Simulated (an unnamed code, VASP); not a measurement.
# TiFe: VASP beside the unnamed code, part 2 of 2

One calculation is typed for both programs; each brings its own data sets and cutoff. How far apart do they land? The cell is taken from a series of VASP runs on this material, whose earlier steps may have relaxed, scaled or displaced it; both programs get it as it stands.

VASP 6.6.1 and the unnamed code.

So far: Set-up; VASP: relaxation of cell and atoms, PBEsol.

**3. The unnamed code: relaxation of cell and atoms, PBEsol**

Level of this step: the unnamed code beside VASP: Kohn-Sham DFT, plane waves, PBEsol (unnamed code).

The unnamed code runs on its default PAW (the set named soft_2) files.

The same cell, functional, mesh and smearing now go to the unnamed code, which takes its cutoff from its data sets.

Input file input.yaml:

```yaml
crystal:
  lattice:
    - [2.9133323054, 0.0, 0.0]
    - [0.0, 2.9133323054, 0.0]
    - [0.0, 0.0, 2.9133323054]
  atoms:
    - { symbol: Fe, position: [0.0, 0.0, 0.0], spin: 3.0 }
    - { symbol: Ti, position: [0.5, 0.5, 0.5], spin: 1.0 }
hamiltonian:
  xc: pbesol
  pseudopotentials: { kind: paw }
magnetization:
  spin_polarized: true
kpoints:
  mp_grid: { grid: [16, 16, 16] }
scf:
  occupations: { method: methfessel_paxton, width: 0.15 }
relax:
  f_tol: 0.01
  max_steps: 60
  cell: { stress_tol: 0.05 }
output:
  forces: true
  stress: true
```

Started as:

```bash
dft run input.yaml --threads 4 --pin off --max-ram 9216MiB --backend cpu --events-out ev --progress --plain --runs-dir out
```

Numbers of over 12 decimals in the logs are rounded to 6 here.

Log:

```text
Engine: dft, aarch64-unknown-linux-gnu
Pseudopotentials: kind: paw
Pseudopotential: Fe, paw, valence charge 16, recommended cutoff 420 eV (normal), Fe.paw
Pseudopotential: Ti, paw, valence charge 12, recommended cutoff 420 eV (normal), Ti.paw
Functional definition: PBEsol
  exchange = pbesol_x
  correlation = pbesol_c
Crystal: 2 atoms, lattice volume = 24.727 Å³
Basis set: ecut = 420 eV, 461 PW (Γ), exchange–correlation on 40×40×40 points (8 copies of the dense FFT grid, shifted against one another)
Bands: 20, of which v1, the nominal top of the filled ones, is band 14 counted from 1 (13 counted from 0)
Symmetry: 48 space group operations
Space group: Pm-3m (ITA 221), of the structure as read, at distance tolerance 2.9e-5 Å
Magnetic group: BNS 221.92 (UNI 1594), of the structure as read, at distance tolerance 2.9e-5 Å
k-points: 165 of 4096
Non-local potential: Fe, projectors of the file, l = 0: 3, l = 1: 2, l = 2: 3, l = 3: 1
Non-local potential: Ti, projectors of the file, l = 0: 3, l = 1: 2, l = 2: 3, l = 3: 1
PAW form: soft (Blöchl's): semilocal exchange-correlation on the pseudo side does not see the compensation charge
PAW frozen core: Fe, regenerated for the run's functional, and the local potential with it (the file was generated under x = pbe(κ = 0.804, μ = 0.219515), c = pbe(β = 0.066725))
PAW frozen core: Ti, regenerated for the run's functional, and the local potential with it (the file was generated under x = pbe(κ = 0.804, μ = 0.219515), c = pbe(β = 0.066725))
PAW one-centre angular grid: Fe, 590 points (default); XC on 64 Gauss nodes
PAW one-centre angular grid: Ti, 590 points (default); XC on 64 Gauss nodes
Initial density: superposition of atomic densities (chi_scale 0.1, normalization cell)
Starting moments: Σ|m| = 4 μB on 2 of 2 sites
Initial wavefunctions: pseudopotential atomic-orbital guess
Functional: x = pbesol(κ = 0.804, μ = 0.123457), c = pbesol(β = 0.046)
SCF iter   1: F=—  HF=-6922.143674 eV  |F-HF|=—  |Δ(HF+E_count)|=         —  Δρ=1.14e-1 (↑1.14e-1 ↓4.15e-2)  dr2=2.30e0  dr2_m=9.69e-1  M=2.160 μB ∫|m|=2.311 μB  β_m=0.30  ethr=3.10e-3  ⟨swp⟩=4.2  Hψ=24132  notcnv=0
Mixer restart at iter 1: flushing history
preconditioner: auto → none  [metal: Δε(μ)=0.000 eV  Ē_g=6.120 eV  σ=0.150 eV  W_gap=0.00  n_scr=6 (ndim 8)  ℏωp=25.9 eV  f_vac=0.000  D(μ)=2.42/eV (n_scr^D=26)  sad-step TF]
SCF iter   2: F=—  HF=-6921.616098 eV  |F-HF|=—  |Δ(HF+E_count)|=   5.28e-1  Δρ=7.20e-2 (↑7.20e-2 ↓3.99e-2)  dr2=6.46e-1  dr2_m=6.23e-1  M=1.949 μB ∫|m|=2.238 μB  β_m=0.51  ethr=3.10e-3  ⟨swp⟩=2.5  Hψ=13128  notcnv=0  defer=206
SCF iter   3: F=—  HF=-6922.850630 eV  |F-HF|=—  |Δ(HF+E_count)|=    1.23e0  Δρ=7.79e-2 (↑7.79e-2 ↓3.86e-2)  dr2=1.40e0  dr2_m=4.84e-1  M=1.251 μB ∫|m|=2.177 μB  β_m=0.45  ethr=2.31e-3  ⟨swp⟩=3.2  Hψ=14374  notcnv=0  defer=205
SCF iter   4: F=—  HF=-6923.145446 eV  |F-HF|=—  |Δ(HF+E_count)|=   2.95e-1  Δρ=3.80e-2 (↑2.91e-2 ↓3.80e-2)  dr2=3.59e-2  dr2_m=2.46e-1  M=0.831 μB ∫|m|=2.157 μB  β_m=0.68  ethr=2.31e-3  ⟨swp⟩=2.7  Hψ=13306  notcnv=0  defer=256
SCF iter   5: F=—  HF=-6923.944572 eV  |F-HF|=—  |Δ(HF+E_count)|=         —  Δρ=9.63e-2 (↑9.63e-2 ↓8.60e-2)  dr2=2.47e-2  dr2_m=1.87e0  M=0.017 μB ∫|m|=0.690 μB  β_m=1.00  ethr=1.28e-4  ⟨swp⟩=2.1  Hψ=11749  notcnv=0  defer=258
Mixer restart at iter 5: flushing history
SCF iter   6: F=—  HF=-6923.743106 eV  |F-HF|=—  |Δ(HF+E_count)|=   2.01e-1  Δρ=3.58e-2 (↑1.06e-2 ↓3.58e-2)  dr2=4.40e-1  dr2_m=3.66e-2  M=0.027 μB ∫|m|=0.445 μB  β_m=0.68  ethr=1.79e-4  ⟨swp⟩=2.5  Hψ=14344  notcnv=0  defer=309
SCF iter   7: F=—  HF=-6924.029218 eV  |F-HF|=—  |Δ(HF+E_count)|=   2.86e-1  Δρ=7.49e-2 (↑7.49e-2 ↓4.51e-2)  dr2=3.01e0  dr2_m=5.13e-2  M=-0.005 μB ∫|m|=0.253 μB  β_m=0.35  ethr=1.79e-4  ⟨swp⟩=3.0  Hψ=16666  notcnv=0  defer=254  recentre
SCF iter   8: F=—  HF=-6923.702391 eV  |F-HF|=—  |Δ(HF+E_count)|=   3.27e-1  Δρ=1.97e-2 (↑7.07e-3 ↓1.97e-2)  dr2=3.51e-2  dr2_m=4.03e-2  M=0.013 μB ∫|m|=0.308 μB  β_m=0.21  ethr=1.79e-4  ⟨swp⟩=2.6  Hψ=15866  notcnv=0  defer=280
SCF iter   9: F=—  HF=-6923.699143 eV  |F-HF|=—  |Δ(HF+E_count)|=   3.25e-3  Δρ=1.03e-2 (↑8.97e-3 ↓1.03e-2)  dr2=6.94e-4  dr2_m=2.09e-2  M=0.007 μB ∫|m|=0.222 μB  β_m=0.27  ethr=1.25e-4  ⟨swp⟩=1.7  Hψ=9807  notcnv=0  defer=269
SCF iter  10: F=—  HF=-6923.701105 eV  |F-HF|=—  |Δ(HF+E_count)|=   1.96e-3  Δρ=3.71e-3 (↑2.76e-3 ↓3.71e-3)  dr2=3.20e-3  dr2_m=1.44e-3  M=0.002 μB ∫|m|=0.090 μB  β_m=0.70  ethr=2.48e-6  ⟨swp⟩=2.0  Hψ=11212  notcnv=0  defer=268
SCF iter  11: F=—  HF=-6923.700239 eV  |F-HF|=—  |Δ(HF+E_count)|=   8.65e-4  Δρ=5.93e-3 (↑5.93e-3 ↓4.67e-3)  dr2=4.37e-4  dr2_m=6.26e-3  M=-0.004 μB ∫|m|=0.097 μB  β_m=0.59  ethr=2.48e-6  ⟨swp⟩=2.3  Hψ=12949  notcnv=0  defer=268
SCF iter  12: F=—  HF=-6923.700053 eV  |F-HF|=—  |Δ(HF+E_count)|=   1.86e-4  Δρ=2.34e-3 (↑2.34e-3 ↓1.93e-3)  dr2=5.29e-5  dr2_m=1.02e-3  M=-0.002 μB ∫|m|=0.039 μB  β_m=0.79  ethr=1.56e-6  ⟨swp⟩=2.0  Hψ=9813  notcnv=0  defer=266
SCF iter  13: F=—  HF=-6923.700023 eV  |F-HF|=—  |Δ(HF+E_count)|=   3.01e-5  Δρ=5.65e-4 (↑5.65e-4 ↓3.58e-4)  dr2=1.03e-5  dr2_m=4.73e-5  M=-0.000 μB ∫|m|=0.009 μB  β_m=0.87  ethr=1.89e-7  ⟨swp⟩=2.4  Hψ=11192  notcnv=0  defer=265
[...]
SCF iter  17: F=—  HF=-6923.697128 eV  |F-HF|=—  |Δ(HF+E_count)|=   1.42e-3  S|Δr|=    0.00e0  Δρ=1.04e-4 (↑1.00e-4 ↓1.04e-4)  dr2=8.43e-6  dr2_m=8.77e-10  M=-0.000 μB ∫|m|=0.000 μB  β_m=0.60  ethr=2.18e-10  ⟨swp⟩=4.2  Hψ=18621  notcnv=0  defer=255
SCF iter  18: F=—  HF=-6923.697128 eV  |F-HF|=—  |Δ(HF+E_count)|=   5.34e-7  S|Δr|=    0.00e0  Δρ=1.09e-5 (↑1.09e-5 ↓1.01e-5)  dr2=1.24e-7  dr2_m=4.80e-10  M=-0.000 μB ∫|m|=0.000 μB  β_m=0.50  ethr=2.18e-10  ⟨swp⟩=2.0  Hψ=11062  notcnv=0  defer=253
SCF iter  19: F=—  HF=-6923.697128 eV  |F-HF|=—  |Δ(HF+E_count)|=   2.69e-8  S|Δr|=    0.00e0  Δρ=3.96e-6 (↑3.96e-6 ↓1.44e-6)  dr2=9.10e-9  dr2_m=4.01e-10  M=-0.000 μB ∫|m|=0.000 μB  β_m=0.65  ethr=2.18e-10  ⟨swp⟩=3.3  Hψ=17481  notcnv=0
SCF iter  20: F=—  HF=-6923.697128 eV  |F-HF|=—  |Δ(HF+E_count)|=  4.56e-10  S|Δr|=    0.00e0  Δρ=1.66e-6 (↑1.66e-6 ↓5.74e-7)  dr2=3.79e-10  dr2_m=2.73e-10  M=-0.000 μB ∫|m|=0.000 μB  β_m=0.82  ethr=3.25e-11  ⟨swp⟩=2.1  Hψ=12595  notcnv=0
SCF iter  21: F=—  HF=-6923.697128 eV  |F-HF|=—  |Δ(HF+E_count)|=  2.00e-10  S|Δr|=    0.00e0  Δρ=1.76e-6 (↑4.02e-7 ↓1.76e-6)  dr2=1.11e-9  dr2_m=1.06e-10  M=-0.000 μB ∫|m|=0.000 μB  β_m=0.82  ethr=1.35e-12  ⟨swp⟩=2.0  Hψ=12223  notcnv=0
SCF iter  22: F=-6923.697128 eV  HF=-6923.697128 eV  |F-HF|=4.37e-11  |Δ(HF+E_count)|=  2.91e-11  S|Δr|=    0.00e0  Δρ=2.43e-7 (↑2.43e-7 ↓1.70e-7)  dr2=4.39e-11  dr2_m=3.49e-13  M=-0.000 μB ∫|m|=0.000 μB  ethr=1.35e-12  ⟨swp⟩=2.0  Hψ=12244  notcnv=0
WARN: the starting moments were not kept: the SCF closed with an absolute magnetisation of 2.8e-6 μB, where they sum to 4 μB in size (2 sites). That is at most 0.1 of that sum. Measured as dr2_m measures the in/out step, that magnetisation stands 4.5e-12 eV from none, at or under the dr2_threshold of 1.0e-7 eV: it is no larger than a step whose dr2_m would equal this threshold. The system may hold no moment; this SCF [...]
SCF 1 converged in 22 iterations: F = -6923.697128 eV  dr2 = 4.39e-11
  greatest PAW one-centre occupation: 1.000 electrons in one spin orbital (limit 2), on the Fe atom at site 0 (counted from 0), in its partial waves of l = 0
relax step   1: F+E_penalty+E_count = -6923.69712790 eV  Δ(F+E_penalty+E_count) = +0.000e0 eV  max|allowed force component| = 2.827e-30 eV/Å  Δτ_max = 0.0000 Å  P = +0.597 GPa  Ω = 24.727 Å³  (22 SCF iters, dr2 threshold 1.00e-7 eV, accepted)
[...]
relax step   2: F+E_penalty+E_count = -6923.69723178 eV  Δ(F+E_penalty+E_count) = -1.039e-4 eV  max|allowed force component| = 3.353e-30 eV/Å  Δτ_max = 0.0000 Å  P = +0.060 GPa  Ω = 24.789 Å³  energy of the carried Pulay correction = -2.357e-5 eV  (9 SCF iters, dr2 threshold 2.00e-7 eV, accepted)
[...]
relax step   3: F+E_penalty+E_count = -6923.69723046 eV  Δ(F+E_penalty+E_count) = +1.320e-6 eV  max|allowed force component| = 5.785e-29 eV/Å  Δτ_max = 0.0000 Å  P = +0.000 GPa  Ω = 24.796 Å³  energy of the carried Pulay correction = -2.620e-5 eV  (8 SCF iters, dr2 threshold 8.94e-9 eV, accepted)
[...]
relax step   4: F+E_penalty+E_count = -6923.69725749 eV  Δ(F+E_penalty+E_count) = -2.703e-5 eV  max|allowed force component| = 8.020e-30 eV/Å  Δτ_max = 0.0000 Å  P = +0.002 GPa  Ω = 24.796 Å³  stress off target by 2.42e-3 GPa  SCF on the basis re-selected at this cell (its energy is not comparable with the rows above)  (5 SCF iters)
basis re-selected at this cell: Δ(F+E_penalty+E_count) = -2.703e-5 eV, ΔP = +0.002 GPa vs the last step (what re-selecting the basis moved, of the pressure what is left beyond the Pulay correction that the steps carried, after the strain that the cell walked since its last selection, with what the two solves' SCF thresholds leave and, on support functions, any second-order correction that the steps lacked; it is no m [...]
SCF converged after 5 iterations
Stability not checked: this state was not tested for a lower state beside it, because cold or Methfessel-Paxton smearing, or corrected tetrahedra, fill the levels in a way that the test cannot read (fill_not_monotonic; see scf.lower_state_search)
Magnetization: -0.0000 μB (14.0000 up, 14.0000 down)
Absolute magnetization: 0.0000 μB (∫|ρ↑−ρ↓|, with the PAW one-centre terms)
Spin contamination: 0.0000 ħ² per cell (⟨S²⟩ above its minimum at these occupations)
Per-site moments (μB) at R_I (Å): [(-9.855586983710625e-7, 1.041717), (5.979545496614605e-7, 1.041717)]
Free energy (F): -6923.697257 eV
Harris-Foulkes:  -6923.697257 eV  (|F-HF|=0.00e0)
Internal energy: -6923.698291 eV  (E = F + TS)
E sigma→0 (E₀):  -6923.697516 eV
Entropy (-TS):   0.001034 eV (0.517 meV/atom)
Fermi energy:    18.132893 eV
--- Per-component energies (eV) ---
  E_band       = -321.423098
  E_kinetic    = 632.387038
  E_local      = -2855.163808  (includes V_loc(G=0)·N_el)
  E_nonlocal   = 223.392101
  E_hartree    = 1210.734173
  E_xc         = -216.988724
  E_vxc        = -277.159628  (∫ρ·V_xc dr)
  E_paw        = -2355.905517  (= ΣΔE_a)
  E_vpaw       = -466.348063  (= ΣTr[D̂ρ^β])
  E_aug_tail   = 0.000935  (compensation charges beyond the density's cutoff)
  E_ewald      = -3562.473075
  E_core_change = 0.318586  (= ΣΔE_core)
  E_smearing   = 0.001034  (= −TS)
  E_closure    = -0.000000  (closes the sum)
  Σ components = -6923.697257   (vs F -6923.697257, Δ=0.00e0)
--- Forces (eV/Å), atoms counted from 1 ---
  atom   1  Fe    -0.00000000     0.00000000    -0.00000000
  atom   2  Ti    -0.00000000     0.00000000     0.00000000
  max |Σ_I F_I| component: 1.76e-29 eV/Å
--- Stress (GPa, compression-positive) ---
        0.002421       0.000000       0.000000
        0.000000       0.002421      -0.000000
        0.000000      -0.000000       0.002421
  P = ⅓ Tr σ = 0.0024 GPa (0.024 kbar)
--- Relaxed structure (3 steps of the walk, 3 accepted, 1 SCFs on fresh bases) ---
  F+E_penalty+E_count = -6923.69725749 eV   max|allowed force component| = 8.020e-30 eV/Å   (the final SCF, on the basis selected at the relaxed cell)
  cell:  # Å, volume = 24.7962 Å³
    - [2.916051, 0, 0]
    - [0, 2.916051, 0.0]
    - [0, 0.0, 2.916051]
  atoms:
    - { symbol: Fe, position: [0, 0, 0] }
    - { symbol: Ti, position: [0.500000, 0.500000, 0.500000] }
```

Wall time 21 s (4 threads of Arm Neoverse N1, shared host); peak memory 0.45 GiB; 79 s of CPU time.

**4. Comparison**

Known differences besides the potentials themselves: both relaxations stop at a tolerance, which leaves soft axes loose, and VASP keeps its plane-wave basis; the data sets hold 28 valence electrons in the unnamed code (default PAW (the set named soft_2) files) and 20 in VASP; the cutoff is 420 eV in the unnamed code and 450 eV in VASP; the unnamed code makes its cores anew for this functional, VASP keeps those of its PBE data sets; the unnamed code adds a Pulay correction to the stress that steers its cell, VASP none. Total energies have different zeros and are not compared.

Both answers:

```csv
quantity,unnamed code,VASP,difference
volume (Å³),24.80,24.70,+0.37 %
"edge a after relaxation, in the typed setting (Å)",2.916,2.912,+0.13 %
```

The walks stopped with 0.00 GPa left in the unnamed code and 0.04 GPa in VASP; each walk ends within a tolerance, so the volume difference is uncertain by about these residues over the bulk modulus, most in soft cells.

**5. VASP: relaxation of cell and atoms, LDA**

The relaxed volume is the usual yardstick between codes: its relative difference is about their pressure difference at one cell divided by the bulk modulus. The cell compared in this pair holds 24.00 Å³, against 24.73 Å³ for the pair before.

Input file INCAR:

```
SYSTEM = TiFe
PREC = Accurate
ENCUT = 450
EDIFF = 1E-06
NELM = 100
ISMEAR = 1
SIGMA = 0.15
LREAL = .FALSE.
ALGO = Normal
GGA = CA
NBANDS = 20
ISPIN = 2
MAGMOM = 3 1
LASPH = .TRUE.
LMAXMIX = 4
LORBIT = 11
LWAVE = .FALSE.
LCHARG = .FALSE.
KPAR = 4
IBRION = 2
NSW = 50
ISIF = 3
EDIFFG = -0.006
```

Input file POSCAR:

```
TiFe
1.0
    2.8844536915      0.0000000000      0.0000000000
    0.0000000000      2.8844536915      0.0000000000
    0.0000000000      0.0000000000      2.8844536915
Fe Ti
1 1
Direct
    0.0000000000      0.0000000000      0.0000000000
    0.5000000000      0.5000000000      0.5000000000
```

Input file KPOINTS:

```
Automatic mesh
0
Gamma
16 16 16
0 0 0
```

PAW data sets: Fe and Ti_sv (LDA family, release 64).

Started as:

```bash
mpirun -np 4 vasp_std
```

Log:

```text
[banner, memory and clock lines left out]
running    4 mpi-ranks, on    1 nodes
[...]
LDA part: xc-table for (Slater(with rela. corr.)+CA(PZ))
 , standard interpolation
 POSCAR, INCAR and KPOINTS ok, starting setup
[...]
entering main loop
       N       E                     dE             d eps       ncg     rms          rms(c)
DAV:   1     0.153815278196E+03    0.15382E+03   -0.90639E+03 14172   0.121E+03
DAV:   2    -0.660209239729E+01   -0.16042E+03   -0.15240E+03 13272   0.301E+02
DAV:   3    -0.195161280649E+02   -0.12914E+02   -0.12587E+02 20576   0.823E+01
DAV:   4    -0.200155294146E+02   -0.49940E+00   -0.49710E+00 15640   0.129E+01
[...]
DAV:  14    -0.189162536742E+02    0.16943E-04   -0.21642E-05 18104   0.363E-02    0.257E-02
DAV:  15    -0.189162506500E+02    0.30241E-05   -0.59633E-06 13964   0.212E-02    0.130E-02
DAV:  16    -0.189162506492E+02    0.84037E-09   -0.92581E-07  8336   0.894E-03
   1 F= -.18916251E+02 E0= -.18916463E+02  d E =-.189163E+02  mag=    -0.0000
[...]
DAV:   7    -0.189162376570E+02   -0.23103E-05   -0.52483E-06 13816   0.159E-02    0.374E-03
DAV:   8    -0.189162377541E+02   -0.97154E-07   -0.51265E-07 10156   0.433E-03
   2 F= -.18916238E+02 E0= -.18916440E+02  d E =0.128951E-04  mag=     0.0000
 trial-energy change:    0.000013  1 .order    0.000009   -0.000092    0.000110
 step:   0.4266(harm=  0.4565)  dis= 0.00000  next Energy=   -18.916270 (dE=-0.193E-04)
[...]
N       E                     dE             d eps       ncg     rms          rms(c)
DAV:   1    -0.189168082318E+02   -0.57057E-03   -0.95512E-03 16096   0.133E+00    0.216E-01
DAV:   2    -0.189168710045E+02   -0.62773E-04   -0.47185E-03 15400   0.836E-01    0.293E-01
DAV:   3    -0.189163874760E+02    0.48353E-03   -0.43285E-03 17980   0.648E-01    0.133E-01
DAV:   4    -0.189162587316E+02    0.12874E-03   -0.39624E-04 19920   0.180E-01    0.198E-02
DAV:   5    -0.189162657054E+02   -0.69738E-05   -0.15388E-05 18556   0.230E-02    0.181E-02
DAV:   6    -0.189162723438E+02   -0.66384E-05   -0.17402E-05 20484   0.178E-02    0.844E-03
DAV:   7    -0.189162731206E+02   -0.77689E-06   -0.16479E-06 12368   0.905E-03
   3 F= -.18916273E+02 E0= -.18916481E+02  d E =-.224714E-04  mag=     0.0000
[...]
reached required accuracy - stopping structural energy minimisation
```

OUTCAR, selected parts (step 5):

```text
  Total        0.0073562      0.0073562      0.0073562      0.0000000      0.0000000     -0.0000000
  in kB        0.4916465      0.4916465      0.4916465      0.0000000      0.0000000     -0.0000000
  external PRESSURE =       0.4916465 kB  Pullay stress =       0.0000000 kB

 POSITION                                       TOTAL-FORCE (eV/Angst)
 -----------------------------------------------------------------------------------
      0.00000      0.00000      0.00000         0.000000     -0.000000      0.000000
      1.44170      1.44170      1.44170        -0.000000      0.000000      0.000000
 -----------------------------------------------------------------------------------
    total drift:                               -0.000000      0.000000      0.000000

  FREE ENERGIE OF THE ION-ELECTRON SYSTEM (eV)
  ---------------------------------------------------
  free  energy   TOTEN  =       -18.9162731206 eV

  energy  without entropy=      -18.9168958627  energy(sigma->0) =      -18.91648070

 magnetization (x)
# of ion       s       p       d       tot
------------------------------------------
    1        0.000  -0.000   0.000   0.000
    2        0.000  -0.000  -0.000  -0.000
--------------------------------------------------
tot          0.000  -0.000   0.000   0.000

[... 2 parts as in an earlier step ...]

[... 2 further parts left out ...]
[key lines of the parts left out:]
E-fermi :   9.0945
```

**6. The unnamed code: relaxation of cell and atoms, LDA**

The same cell, functional (in two slightly different forms), mesh and smearing now go to the unnamed code, which takes its cutoff from its data sets.

The cell is taken from a series of VASP runs on this material, whose earlier steps may have relaxed, scaled or displaced it; both programs get it as it stands.

input.yaml, the sections that differ from step 3:

```yaml
crystal:
  lattice:
    - [2.8844536915, 0.0, 0.0]
    - [0.0, 2.8844536915, 0.0]
    - [0.0, 0.0, 2.8844536915]
  atoms:
    - { symbol: Fe, position: [0.0, 0.0, 0.0], spin: 3.0 }
    - { symbol: Ti, position: [0.5, 0.5, 0.5], spin: 1.0 }
hamiltonian:
  xc: lda
  pseudopotentials: { kind: paw }
# magnetization, kpoints, scf, relax, output: as in step 3
```

Started as:

```bash
dft run input.yaml --threads 4 --pin off --max-ram 9216MiB --backend cpu --events-out ev --progress --plain --runs-dir out
```

Log:

```text
[...]
Crystal: 2 atoms, lattice volume = 23.999 Å³
Basis set: ecut = 420 eV, 461 PW (Γ)
Bands: 20, of which v1, the nominal top of the filled ones, is band 14 counted from 1 (13 counted from 0)
Symmetry: 48 space group operations
[...]
k-points: 165 of 4096
[...]
Starting moments: Σ|m| = 4 μB on 2 of 2 sites
[...]
0.000000       0.047087       0.000000
       -0.000000       0.000000       0.047087
  P = ⅓ Tr σ = 0.0471 GPa (0.471 kbar)
--- Relaxed structure (2 steps of the walk, 2 accepted, 1 SCFs on fresh bases) ---
[...]
cell:  # Å, volume = 24.0267 Å³
    - [2.885570, 0, 0.0]
    - [0, 2.885570, 0]
    - [0, 0, 2.885570]
  atoms:
    - { symbol: Fe, position: [0, 0, 0.0] }
    - { symbol: Ti, position: [0.5, 0.5, 0.5] }
[key lines of the parts left out:]
SCF converged after 5 iterations
Magnetization: -0.0000 μB (14.0000 up, 14.0000 down)
Free energy (F): -6871.341062 eV
Fermi energy:    18.570575 eV
```

The job ended after 16 s (4 threads; peak memory 0.44 GiB).

**7. Comparison**

What differs besides the data sets and the points named for the pairs above, as far as they apply: the two LDA forms differ slightly; VASP's log shows a relativistic correction to its local exchange, the unnamed code's none. Total energies have different zeros and are not compared.

Both answers:

```csv
quantity,unnamed code,VASP,difference
volume (Å³),24.03,23.97,+0.23 %
"edge a after relaxation, in the typed setting (Å)",2.886,2.883,+0.08 %
```

The walks stopped with 0.05 GPa left in the unnamed code and 0.05 GPa in VASP; each walk ends within a tolerance, so the volume difference is uncertain by about these residues over the bulk modulus, most in soft cells.

**8. What came out**

```yaml
difference_in_volume_relaxation_of_cell_and_atoms_pbesol: 0.37 %
difference_in_volume_relaxation_of_cell_and_atoms_lda: 0.23 %
```

In words: The difference in volume is 0.37 % (relaxation of cell and atoms, PBEsol), within the 1.2 % picked in this series as the mark of a large difference, as far as the stopping tolerances let one tell. How closely two codes agree says nothing of how well the functional describes the real material.

[Lines on the potential files, build, host, timing and source positions are cut from VASP's logs without a mark.]

[Logs are printed without paths, hosts, clocks, repeated set-up lines and the standing remarks that a program may print on its own settings, such as how far it seeks lower states.]

[Hosts, paths, dates, database ids (printed as entryN), source tags and the programs' standing remarks are cut or masked in the printed files.]
